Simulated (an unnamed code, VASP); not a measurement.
# MnS (Browneite): VASP beside the unnamed code, part 2 of 2

One calculation is typed for both programs; each brings its own data sets and cutoff. How far apart do they land?  The cell comes out of the VASP series on this material, whose earlier steps may have relaxed, scaled or displaced it; both programs get it as it stands.

VASP 6.6.1 and the unnamed code.

So far: The starting structure; VASP: relaxation of cell and atoms, PBEsol with D3(BJ).

## (3) the unnamed code: relaxation of cell and atoms, PBEsol with D3(BJ)

Level of this step: the unnamed code beside VASP: Kohn-Sham DFT, plane waves, PBEsol with D3(BJ) (unnamed code).

The unnamed code runs on its default PAW (the set named soft_2) files.

The same cell, functional, mesh and smearing now go to the unnamed code, which takes its cutoff from its data sets.

The input, input.yaml:

```yaml
crystal:
  lattice:
    - [0.0, 2.711013619, 2.711013619]
    - [2.711013619, 0.0, 2.711013619]
    - [5.1774890778, 5.1774890778, 0.2445381602]
  atoms:
    - { symbol: Mn, position: [0.0016789012, 0.0016789012, 0.9974816483], spin: 4.0 }
    - { symbol: Mn, position: [0.0016789012, 0.0016789012, 0.4974816483], spin: -4.0 }
    - { symbol: S, position: [0.7483210988, 0.7483210988, 0.3775183517] }
    - { symbol: S, position: [0.7483210988, 0.7483210988, 0.8775183517] }
hamiltonian:
  xc: pbesol
  pseudopotentials: { kind: paw }
  dispersion: d3bj
magnetization:
  spin_polarized: true
kpoints:
  mp_grid: { grid: [6, 6, 6] }
scf:
  occupations: { method: gaussian, width: 0.03 }
relax:
  f_tol: 0.01
  max_steps: 60
  cell: { stress_tol: 0.05 }
output:
  forces: true
  stress: true
  write_density: true
  write_potential: true
  elf: true
  volumetric_format: npy
```

Run with:

```
> dft run input.yaml --threads 4 --pin off --max-ram 9216MiB --backend cpu --events-out ev --progress --plain --runs-dir out
```

Numbers of over 12 decimals in the logs are rounded to 6 here.

The program printed:

```text
Engine: dft, aarch64-unknown-linux-gnu
Pseudopotentials: kind: paw
Pseudopotential: Mn, paw, valence charge 15, recommended cutoff 420 eV (normal), Mn.paw
Pseudopotential: S, paw, valence charge 6, recommended cutoff 420 eV (normal), S.paw
Functional definition: PBEsol
  exchange = pbesol_x
  correlation = pbesol_c
Crystal: 4 atoms, lattice volume = 74.308 Å³
Basis set: ecut = 420 eV, 1453 PW (Γ), exchange–correlation on 54×54×100 points (8 copies of the dense FFT grid, shifted against one another)
Bands: 30, of which v1, the nominal top of the filled ones, is band 21 counted from 1 (20 counted from 0)
Symmetry: 6 space group operations
Space group: R3m (ITA 160), of the structure as read, at distance tolerance 4.2e-5 Å
Magnetic group: BNS 160.68 (UNI 1298), of the structure as read, at distance tolerance 4.2e-5 Å
k-points: 32 of 216 (time reversal used)
Non-local potential: Mn, projectors of the file, l = 0: 3, l = 1: 2, l = 2: 3, l = 3: 1
Non-local potential: S, projectors of the file, l = 0: 2, l = 1: 2, l = 2: 2
PAW form: soft (Blöchl's): semilocal exchange-correlation on the pseudo side does not see the compensation charge
PAW frozen core: Mn, regenerated for the run's functional, and the local potential with it (the file was generated under x = pbe(κ = 0.804, μ = 0.219515), c = pbe(β = 0.066725))
PAW frozen core: S, regenerated for the run's functional, and the local potential with it (the file was generated under x = pbe(κ = 0.804, μ = 0.219515), c = pbe(β = 0.066725))
PAW one-centre angular grid: Mn, 590 points (default); XC on 64 Gauss nodes
PAW one-centre angular grid: S, 110 points (default); XC on 64 Gauss nodes
Initial density: superposition of atomic densities (chi_scale 0.1, normalization cell, long waves kept (reshape's long-wave potential 0.00 eV rms))
Starting moments: Σ|m| = 8 μB on 2 of 4 sites
Starting magnetic order: antiferromagnet; a translation exchanges its spin sublattices: spin-degenerate at every k-point
Initial wavefunctions: pseudopotential atomic-orbital guess
Functional: x = pbesol(κ = 0.804, μ = 0.123457), c = pbesol(β = 0.046)
SCF iter   1: F=—  HF=-9509.352936 eV  |F-HF|=—  |Δ(HF+E_count)|=         —  Δρ=4.22e-2 (↑4.22e-2 ↓4.22e-2)  dr2=3.68e0  dr2_m=3.66e-1  M=0.000 μB ∫|m|=8.345 μB  β_m=0.30  ethr=3.10e-3  ⟨swp⟩=5.7  Hψ=4016  notcnv=0
Mixer restart at iter 1: flushing history
preconditioner: auto → Resta (q_TF=auto, 2.481 Å⁻¹)  ε∞=8.2  [insulator: Δε(μ)=0.308 eV  Ē_g=8.209 eV  σ=0.030 eV  W_gap=1.00  n_scr=22 (ndim 8)  ℏωp=22.0 eV  f_vac=0.000  D(μ)=0.00/eV (n_scr^D=0)  ε∞_Penn≈8.2]
spin=Collinear: Resta preconditioning applied to the charge; magnetization (m = ρ↑ − ρ↓) channel mixes plain (no charge-response kernel on spin).
SCF iter   2: F=—  HF=-9510.065449 eV  |F-HF|=—  |Δ(HF+E_count)|=   7.13e-1  Δρ=2.04e-2 (↑2.04e-2 ↓2.04e-2)  dr2=1.09e0  dr2_m=8.33e-2  M=0.000 μB ∫|m|=8.325 μB  β_m=0.42  ethr=3.10e-3  ⟨swp⟩=3.1  Hψ=1930  notcnv=0  defer=118
SCF iter   3: F=—  HF=-9510.575569 eV  |F-HF|=—  |Δ(HF+E_count)|=   5.10e-1  Δρ=8.15e-3 (↑8.15e-3 ↓8.15e-3)  dr2=2.51e-1  dr2_m=6.31e-3  M=0.000 μB ∫|m|=8.308 μB  β_m=0.64  ethr=2.59e-3  ⟨swp⟩=2.0  Hψ=1306  notcnv=0  defer=118
SCF iter   4: F=—  HF=-9510.614987 eV  |F-HF|=—  |Δ(HF+E_count)|=         —  Δρ=5.47e-3 (↑5.47e-3 ↓5.47e-3)  dr2=2.18e-2  dr2_m=1.18e-2  M=0.000 μB ∫|m|=8.260 μB  β_m=0.64  ethr=5.98e-4  ⟨swp⟩=2.4  Hψ=1744  notcnv=0  defer=111
Mixer restart at iter 4: flushing history
SCF iter   5: F=—  HF=-9510.626066 eV  |F-HF|=—  |Δ(HF+E_count)|=   1.11e-2  Δρ=9.90e-4 (↑9.90e-4 ↓9.90e-4)  dr2=3.56e-3  dr2_m=7.55e-5  M=0.000 μB ∫|m|=8.279 μB  β_m=0.65  ethr=5.18e-5  ⟨swp⟩=2.3  Hψ=1735  notcnv=0  defer=111
SCF iter   6: F=—  HF=-9510.626718 eV  |F-HF|=—  |Δ(HF+E_count)|=   6.52e-4  Δρ=1.28e-3 (↑1.28e-3 ↓1.28e-3)  dr2=2.94e-3  dr2_m=2.09e-4  M=0.000 μB ∫|m|=8.278 μB  β_m=0.69  ethr=8.49e-6  ⟨swp⟩=2.0  Hψ=1649  notcnv=0  defer=111
SCF iter   7: F=—  HF=-9510.627757 eV  |F-HF|=—  |Δ(HF+E_count)|=   1.04e-3  Δρ=3.86e-4 (↑3.86e-4 ↓3.86e-4)  dr2=1.84e-4  dr2_m=5.92e-5  M=0.000 μB ∫|m|=8.285 μB  β_m=0.84  ethr=6.99e-6  ⟨swp⟩=2.8  Hψ=1739  notcnv=0  defer=111
SCF iter   8: F=—  HF=-9510.627856 eV  |F-HF|=—  |Δ(HF+E_count)|=   9.87e-5  Δρ=1.18e-4 (↑1.18e-4 ↓1.18e-4)  dr2=2.96e-5  dr2_m=2.76e-6  M=0.000 μB ∫|m|=8.285 μB  β_m=0.92  ethr=4.38e-7  ⟨swp⟩=2.1  Hψ=1289  notcnv=0  defer=111
SCF iter   9: F=—  HF=-9510.627866 eV  |F-HF|=—  |Δ(HF+E_count)|=   1.02e-5  Δρ=1.40e-5 (↑1.40e-5 ↓1.40e-5)  dr2=3.24e-7  dr2_m=8.66e-8  M=0.000 μB ∫|m|=8.285 μB  β_m=0.91  ethr=7.05e-8  ⟨swp⟩=2.0  Hψ=1312  notcnv=0  defer=111
SCF iter  10: F=—  HF=-9510.627866 eV  |F-HF|=—  |Δ(HF+E_count)|=   1.66e-7  Δρ=2.82e-6 (↑2.82e-6 ↓2.82e-6)  dr2=1.94e-8  dr2_m=3.29e-10  M=0.000 μB ∫|m|=8.285 μB  β_m=0.95  ethr=7.71e-10  ⟨swp⟩=2.0  Hψ=1376  notcnv=0  defer=111
SCF iter  11: F=-9510.627866 eV  HF=-9510.627866 eV  |F-HF|=1.93e-10  |Δ(HF+E_count)|=   1.53e-8  Δρ=7.84e-7 (↑7.84e-7 ↓7.84e-7)  dr2=1.70e-9  dr2_m=7.69e-12  M=0.000 μB ∫|m|=8.285 μB  ethr=4.62e-11  ⟨swp⟩=4.9  Hψ=4805  notcnv=0
SCF 1 converged in 11 iterations: F = -9510.627866 eV  dr2 = 1.70e-9
  greatest PAW one-centre occupation: 1.003 electrons in one spin orbital (limit 2), on the Mn atom at site 1 (counted from 0), in its partial waves of l = 1
relax step   1: F+E_penalty+E_count = -9510.62786600 eV  Δ(F+E_penalty+E_count) = +0.000e0 eV  max|allowed force component| = 1.542e-3 eV/Å  Δτ_max = 0.0000 Å  P = -0.112 GPa  Ω = 74.308 Å³  (11 SCF iters, dr2 threshold 1.00e-7 eV, accepted)
[...]
relax step   2: F+E_penalty+E_count = -9510.62794032 eV  Δ(F+E_penalty+E_count) = -7.432e-5 eV  max|allowed force component| = 1.151e-5 eV/Å  Δτ_max = 0.0006 Å  P = -0.073 GPa  Ω = 74.246 Å³  energy of the carried Pulay correction = +1.009e-5 eV  (6 SCF iters, dr2 threshold 1.01e-7 eV, accepted)
[...]
relax step   3: F+E_penalty+E_count = -9510.62801741 eV  Δ(F+E_penalty+E_count) = -7.709e-5 eV  max|allowed force component| = 1.421e-3 eV/Å  Δτ_max = 0.0020 Å  P = +0.007 GPa  Ω = 74.117 Å³  energy of the carried Pulay correction = +3.119e-5 eV  (7 SCF iters, dr2 threshold 3.92e-8 eV, accepted)
[...]
relax step   4: F+E_penalty+E_count = -9510.62798674 eV  Δ(F+E_penalty+E_count) = +3.067e-5 eV  max|allowed force component| = 1.417e-3 eV/Å  Δτ_max = 0.0000 Å  P = +0.007 GPa  Ω = 74.117 Å³  stress off target by 1.61e-2 GPa  SCF on the basis re-selected at this cell (its energy is not comparable with the rows above)  (6 SCF iters)
basis re-selected at this cell: Δ(F+E_penalty+E_count) = +3.067e-5 eV, ΔP = -0.000 GPa vs the last step (what re-selecting the basis moved, of the pressure what is left beyond the Pulay correction that the steps carried, after the strain that the cell walked since its last selection, with what the two solves' SCF thresholds leave and, on support functions, any second-order correction that the steps lacked; it is no m [...]
SCF converged after 6 iterations
Magnetization: 0.0000 μB (21.0000 up, 21.0000 down)
Absolute magnetization: 8.2711 μB (∫|ρ↑−ρ↓|, with the PAW one-centre terms)
Spin contamination: 4.1375 ħ² per cell (⟨S²⟩ above its minimum at these occupations)
Per-site moments (μB) at R_I (Å): [(3.487032, 0.914371), (-3.487032, 0.914371), (-0.036542, 0.914371), (0.036542, 0.914371)]
Free energy (F): -9510.627987 eV
Harris-Foulkes:  -9510.627987 eV  (|F-HF|=2.18e-11)
Internal energy: -9510.627987 eV  (E = F + TS)
E sigma→0 (E₀):  -9510.627987 eV
Fermi energy:    9.297325 eV
--- Per-component energies (eV) ---
  E_band       = -634.006305
  E_kinetic    = 821.336829
  E_local      = -5282.453936  (includes V_loc(G=0)·N_el)
  E_nonlocal   = 557.137653
  E_hartree    = 2174.915191
  E_xc         = -415.958739
  E_vxc        = -462.246717  (∫ρ·V_xc dr)
  E_paw        = -3717.728429  (= ΣΔE_a)
  E_vpaw       = -617.610878  (= ΣTr[D̂ρ^β])
  E_aug_tail   = -0.000016  (compensation charges beyond the density's cutoff)
  E_ewald      = -3646.979878
  E_disp       = -1.359860  (pairwise vdW)
  E_core_change = 0.463199  (= ΣΔE_core)
  E_smearing   = -0.000000  (= −TS)
  E_closure    = 0.000000  (closes the sum)
  Σ components = -9510.627987   (vs F -9510.627987, Δ=0.00e0)
--- Forces (eV/Å), atoms counted from 1 ---
  atom   1  Mn     0.00141702     0.00141702    -0.00141702
  atom   2  Mn     0.00141702     0.00141702    -0.00141702
  atom   3  S     -0.00141700    -0.00141700     0.00141700
  atom   4  S     -0.00141700    -0.00141700     0.00141700
  max |Σ_I F_I| component: 4.26e-8 eV/Å
--- Stress (GPa, compression-positive) ---
        0.006975      -0.009105       0.009105
       -0.009105       0.006975       0.009105
        0.009105       0.009105       0.006975
  P = ⅓ Tr σ = 0.0070 GPa (0.070 kbar)
--- Band table (eV; the first three rows and the last of 64) ---
  k-point 0 ↑: bands = [... 17 lower, 6.8380, 8.3066, 9.1786, 9.1786, 10.2792, 10.2792, 11.2662, 12.0664, ... 5 higher]
  k-point 1 ↑: bands = [... 17 lower, 6.7982, 8.3740, 9.1357, 9.1357, 10.3584, 10.3584, 11.3241, 12.1212, ... 5 higher]
  k-point 2 ↑: bands = [... 17 lower, 6.7172, 8.5542, 9.0617, 9.0617, 10.5070, 10.5070, 11.2175, 12.1887, ... 5 higher]
  k-point 31 ↓: bands = [... 17 lower, 7.0491, 7.3475, 7.5508, 7.6491, 9.4266, 10.0801, 10.6468, 10.7899, ... 5 higher]
--- Relaxed structure (3 steps of the walk, 3 accepted, 1 SCFs on fresh bases) ---
  F+E_penalty+E_count = -9510.62798674 eV   max|allowed force component| = 1.417e-3 eV/Å   (the final SCF, on the basis selected at the relaxed cell)
  cell:  # Å, volume = 74.1168 Å³
    - [1.3010426069826053e-18, 2.711770, 2.711770]
    - [2.711770, 0.0, 2.711770]
    - [5.167463, 5.167463, 0.256077]
  atoms:
    - { symbol: Mn, position: [0.00197756, 0.00197756, 0.997034] }
    - { symbol: Mn, position: [0.00197756, 0.00197756, 0.497034] }
    - { symbol: S, position: [0.748022, 0.748022, 0.377966] }
    - { symbol: S, position: [0.748022, 0.748022, 0.877966] }
```

Run time: 8.4 s. Hardware: 4 threads of Arm Neoverse V2, shared host; peak memory 0.45 GiB.

## (4) Side by side

Known differences besides the PAW data sets themselves: both relaxations stop at a tolerance, which leaves soft axes loose, and VASP keeps its plane-wave basis; the data sets hold 42 valence electrons in the unnamed code (default PAW (the set named soft_2) files) and 38 in VASP; the cutoff is 420 eV in the unnamed code and 450 eV in VASP; the unnamed code makes its cores anew for this functional, VASP keeps those of its PBE data sets; VASP leaves aspherical gradient terms in its spheres out (LASPH is not set), the unnamed code keeps them; the unnamed code adds a Pulay correction to the stress that steers its cell, VASP none; site moments are counted in spheres of each program's own size. Total energies have different zeros and are not compared.

The two programs side by side:

| quantity | unnamed code | VASP | difference |
| --- | --- | --- | --- |
| volume (Å³) | 74.12 | 73.98 | +0.18 % |
| edge a after relaxation, in the typed setting (Å) | 3.835 | 3.834 | +0.01 % |
| edge c after relaxation, in the typed setting (Å) | 7.312 | 7.305 | +0.10 % |
| moment on Mn1 (μB) | 3.49 | 3.76 | -0.27 |
| moment on Mn2 (μB) | -3.49 | -3.76 | +0.27 |

The walks stopped with 0.01 GPa left in the unnamed code and 0.03 GPa in VASP; each walk ends within a tolerance, so the volume difference is uncertain by about these residues over the bulk modulus, most in soft cells.

## (5) the unnamed code: relaxation of cell and atoms, LDA, DFT+U

The relaxed volume is the usual yardstick between codes: its relative difference is about their pressure difference at one cell divided by the bulk modulus. The cell compared in this pair holds 84.45 Å³, against 74.31 Å³ for the pair before.

The cell comes out of the VASP series on this material, whose earlier steps may have relaxed, scaled or displaced it; both programs get it as it stands.

input.yaml, the sections that differ from step 3:

```yaml
crystal:
  lattice:
    - [0.0, 2.7858226551, 2.7858226551]
    - [2.7858226551, 0.0, 2.7858226551]
    - [5.4845957474, 5.4845957474, 0.0870495629]
  atoms:
    - { symbol: Mn, position: [0.0003387759, 0.0003387759, 0.9994918362], spin: 4.0 }
    - { symbol: Mn, position: [0.0003387759, 0.0003387759, 0.4994918362], spin: -4.0 }
    - { symbol: S, position: [0.7496612241, 0.7496612241, 0.3755081638] }
    - { symbol: S, position: [0.7496612241, 0.7496612241, 0.8755081638] }
hamiltonian:
  xc: lda
  pseudopotentials: { kind: paw }
  hubbard: { sites: [{ species: Mn, l: d, u_eff: 3.9 }] }
# magnetization, kpoints, scf, relax, output: as in step 3
```

The program printed:

```text
Mn: projections on atomic orbitals take those of the free atom [Ne] 3s2 3p6 3d5 4s2, of charge +0.00 (hamiltonian.pseudopotentials.projection_atoms); the dataset's partial waves leave at most 9.0e-7 of an orbital's norm unspanned inside its sphere
[...]
cell:  # Å, volume = 85.0824 Å³
    - [-1.2829295568603238e-11, 2.792217, 2.792217]
    - [2.792217, -1.2829294159140414e-11, 2.792217]
    - [5.499121, 5.499121, 0.085312]
  atoms:
    - { symbol: Mn, position: [0.00040606, 0.00040606, 0.999391] }
    - { symbol: Mn, position: [0.00040606, 0.00040606, 0.499391] }
    - { symbol: S, position: [0.749594, 0.749594, 0.375609] }
    - { symbol: S, position: [0.749594, 0.749594, 0.875609] }
[key lines of the parts left out:]
SCF converged after 6 iterations
Magnetization: 0.0000 μB (21.0000 up, 21.0000 down)
Free energy (F): -9420.697854 eV
Fermi energy:    7.769881 eV
P = ⅓ Tr σ = 0.0010 GPa (0.010 kbar)
```

It took 12 s on 4 threads; peak memory 0.48 GiB; 45 s of CPU time.

## (6) VASP: relaxation of cell and atoms, LDA, DFT+U

The same cell, functional (in two slightly different forms), mesh and smearing now go to VASP, with its own data sets and cutoff.

The input, INCAR:

```
SYSTEM = MnS
PREC = Accurate
ENCUT = 450
EDIFF = 1E-06
NELM = 100
ISMEAR = 0
SIGMA = 0.03
LREAL = .FALSE.
ALGO = Normal
GGA = CA
NBANDS = 27
ISPIN = 2
MAGMOM = 4 -4 0 0
LDAU = .TRUE.
LDAUTYPE = 2
LDAUL = 2 -1
LDAUU = 3.9 0
LDAUJ = 0 0
LDAUPRINT = 1
LASPH = .TRUE.
LMAXMIX = 4
LORBIT = 11
LWAVE = .FALSE.
LCHARG = .FALSE.
KPAR = 4
IBRION = 2
NSW = 50
ISIF = 3
EDIFFG = -0.004
```

The input, POSCAR:

```
MnS
1.0
    0.0000000000      2.7858226551      2.7858226551
    2.7858226551      0.0000000000      2.7858226551
    5.4845957474      5.4845957474      0.0870495629
Mn S
2 2
Direct
    0.0003387759      0.0003387759      0.9994918362
    0.0003387759      0.0003387759      0.4994918362
    0.7496612241      0.7496612241      0.3755081638
    0.7496612241      0.7496612241      0.8755081638
```

The input, KPOINTS:

```
Automatic mesh
0
Gamma
6 6 6
0 0 0
```

Potentials, in the order of the species: Mn_pv and S (LDA family, release 64).

Run with:

```
> mpirun -np 4 vasp_std
```

The program printed:

```text
[banner, memory and clock lines left out]
running    4 mpi-ranks, on    1 nodes
[...]
LDA part: xc-table for (Slater(with rela. corr.)+CA(PZ))
 , standard interpolation
 POSCAR, INCAR and KPOINTS ok, starting setup
[...]
entering main loop
       N       E                     dE             d eps       ncg     rms          rms(c)
DAV:   1     0.341317625382E+03    0.34132E+03   -0.19696E+04  3896   0.131E+03
DAV:   2    -0.146632732258E+00   -0.34146E+03   -0.33004E+03  3507   0.376E+02
DAV:   3    -0.262980954850E+02   -0.26151E+02   -0.25833E+02  4019   0.108E+02
DAV:   4    -0.270270953721E+02   -0.72900E+00   -0.72687E+00  4087   0.181E+01
[...]
DAV:  14    -0.274036208999E+02   -0.11342E-05   -0.39453E-06  3805   0.201E-02    0.208E-02
DAV:  15    -0.274036191193E+02    0.17807E-05   -0.12933E-05  4378   0.190E-02    0.514E-03
DAV:  16    -0.274036195557E+02   -0.43648E-06   -0.83729E-07  1977   0.713E-03
   1 F= -.27403620E+02 E0= -.27403620E+02  d E =-.274036E+02  mag=     0.0000
[...]
DAV:   2    -0.274036709277E+02    0.12702E-02   -0.47053E-03  3796   0.994E-01    0.328E-01
DAV:   3    -0.274036990188E+02   -0.28091E-04   -0.21307E-04  3821   0.101E-01    0.758E-02
DAV:   4    -0.274036596960E+02    0.39323E-04   -0.83495E-05  4228   0.556E-02    0.427E-02
DAV:   5    -0.274036484957E+02    0.11200E-04   -0.16285E-05  4306   0.366E-02    0.262E-02
DAV:   6    -0.274036469043E+02    0.15914E-05   -0.33139E-06  3217   0.142E-02    0.761E-03
DAV:   7    -0.274036470294E+02   -0.12500E-06   -0.63862E-07  1926   0.837E-03
   2 F= -.27403647E+02 E0= -.27403647E+02  d E =-.274736E-04  mag=     0.0000
 trial-energy change:   -0.000027  1 .order   -0.000039   -0.000082    0.000004
 step:   0.8483(harm=  0.9512)  dis= 0.00005  next Energy=   -27.403647 (dE=-0.278E-04)
[...]
N       E                     dE             d eps       ncg     rms          rms(c)
DAV:   1    -0.274036792443E+02   -0.32340E-04   -0.58266E-04  3847   0.301E-01    0.561E-02
DAV:   2    -0.274036498475E+02    0.29397E-04   -0.10929E-04  3796   0.151E-01    0.504E-02
DAV:   3    -0.274036504594E+02   -0.61191E-06   -0.47994E-06  3271   0.153E-02
   3 F= -.27403650E+02 E0= -.27403650E+02  d E =-.309036E-04  mag=     0.0000
[...]
reached required accuracy - stopping structural energy minimisation
```

From OUTCAR (step 6):

```text
  Total        0.0006865      0.0006865      0.0006865      0.0037721     -0.0037721     -0.0037721
  in kB        0.0130420      0.0130420      0.0130420      0.0716563     -0.0716563     -0.0716563
  external PRESSURE =       0.0130420 kB  Pullay stress =       0.0000000 kB

 POSITION                                       TOTAL-FORCE (eV/Angst)
 -----------------------------------------------------------------------------------
      5.47963      5.47963      0.09026        -0.001621     -0.001621      0.001621
      2.73892      2.73892      0.04603        -0.001621     -0.001621      0.001621
      4.14604      4.14604      4.20880         0.001621      0.001621     -0.001621
      6.88675      6.88675      4.25303         0.001621      0.001621     -0.001621
 -----------------------------------------------------------------------------------
    total drift:                                0.001295      0.001295     -0.001282

  FREE ENERGIE OF THE ION-ELECTRON SYSTEM (eV)
  ---------------------------------------------------
  free  energy   TOTEN  =       -27.4036504594 eV

  energy  without entropy=      -27.4036504594  energy(sigma->0) =      -27.40365046

 magnetization (x)
# of ion       s       p       d       tot
------------------------------------------
    1        0.027   0.045   4.334   4.407
    2       -0.027  -0.045  -4.334  -4.407
    3       -0.003  -0.021   0.000  -0.024
    4        0.003   0.021   0.000   0.024
--------------------------------------------------
tot          0.000   0.000  -0.000  -0.000

[... 2 parts as in an earlier step ...]

[... 2 further parts left out ...]
[key lines of the parts left out:]
E-fermi :   4.1381
```

## (7) Differences

What differs besides the data sets and the points named for the pairs above, as far as they apply: U acts on the PAW sphere in VASP and on atomic orbitals in the unnamed code, so only states and trends compare; the two LDA forms differ slightly; the unnamed code makes its cores anew for this functional, VASP keeps those of its LDA data sets. Total energies have different zeros and are not compared.

Compared:

| quantity | unnamed code | VASP | difference |
| --- | --- | --- | --- |
| volume (Å³) | 85.08 | 84.34 | +0.88 % |
| edge a after relaxation, in the typed setting (Å) | 3.949 | 3.938 | +0.26 % |
| edge c after relaxation, in the typed setting (Å) | 7.777 | 7.752 | +0.32 % |
| moment on Mn1 (μB) | 4.19 | 4.41 | -0.22 |
| moment on Mn2 (μB) | -4.19 | -4.41 | +0.22 |

The walks stopped with 0.00 GPa left in the unnamed code and 0.00 GPa in VASP; each walk ends within a tolerance, so the volume difference is uncertain by about these residues over the bulk modulus, most in soft cells.

## (8) Summary of results

```yaml
difference_in_volume_relaxation_of_cell_and_atoms_pbesol_with_d3_bj: 0.18 %
difference_in_moment_on_mn1_relaxation_of_cell_and_atoms_lda_dft_u: -0.22 μB
difference_in_volume_relaxation_of_cell_and_atoms_lda_dft_u: +0.9 %
```

What this shows: The difference in volume is 0.18 % (relaxation of cell and atoms, PBEsol with D3(BJ)), within the 1.2 % picked in this series as the mark of a large difference, as far as the stopping tolerances let one tell. Among the rows given in per cent, the largest difference of the relaxation of cell and atoms, LDA, DFT+U pair is in volume, +0.9 %. How closely two codes agree says nothing of how well the functional describes the real material.

[Lines on the potential files, build, host, timing and source positions are cut from VASP's logs without a mark.]

[Logs are printed without paths, hosts, clocks, repeated set-up lines and the standing remarks that a program may print on its own settings, such as how far it seeks lower states.]

[Hosts, paths, dates, database ids (printed as entryN), source tags and the programs' standing remarks are cut or masked in the printed files.]
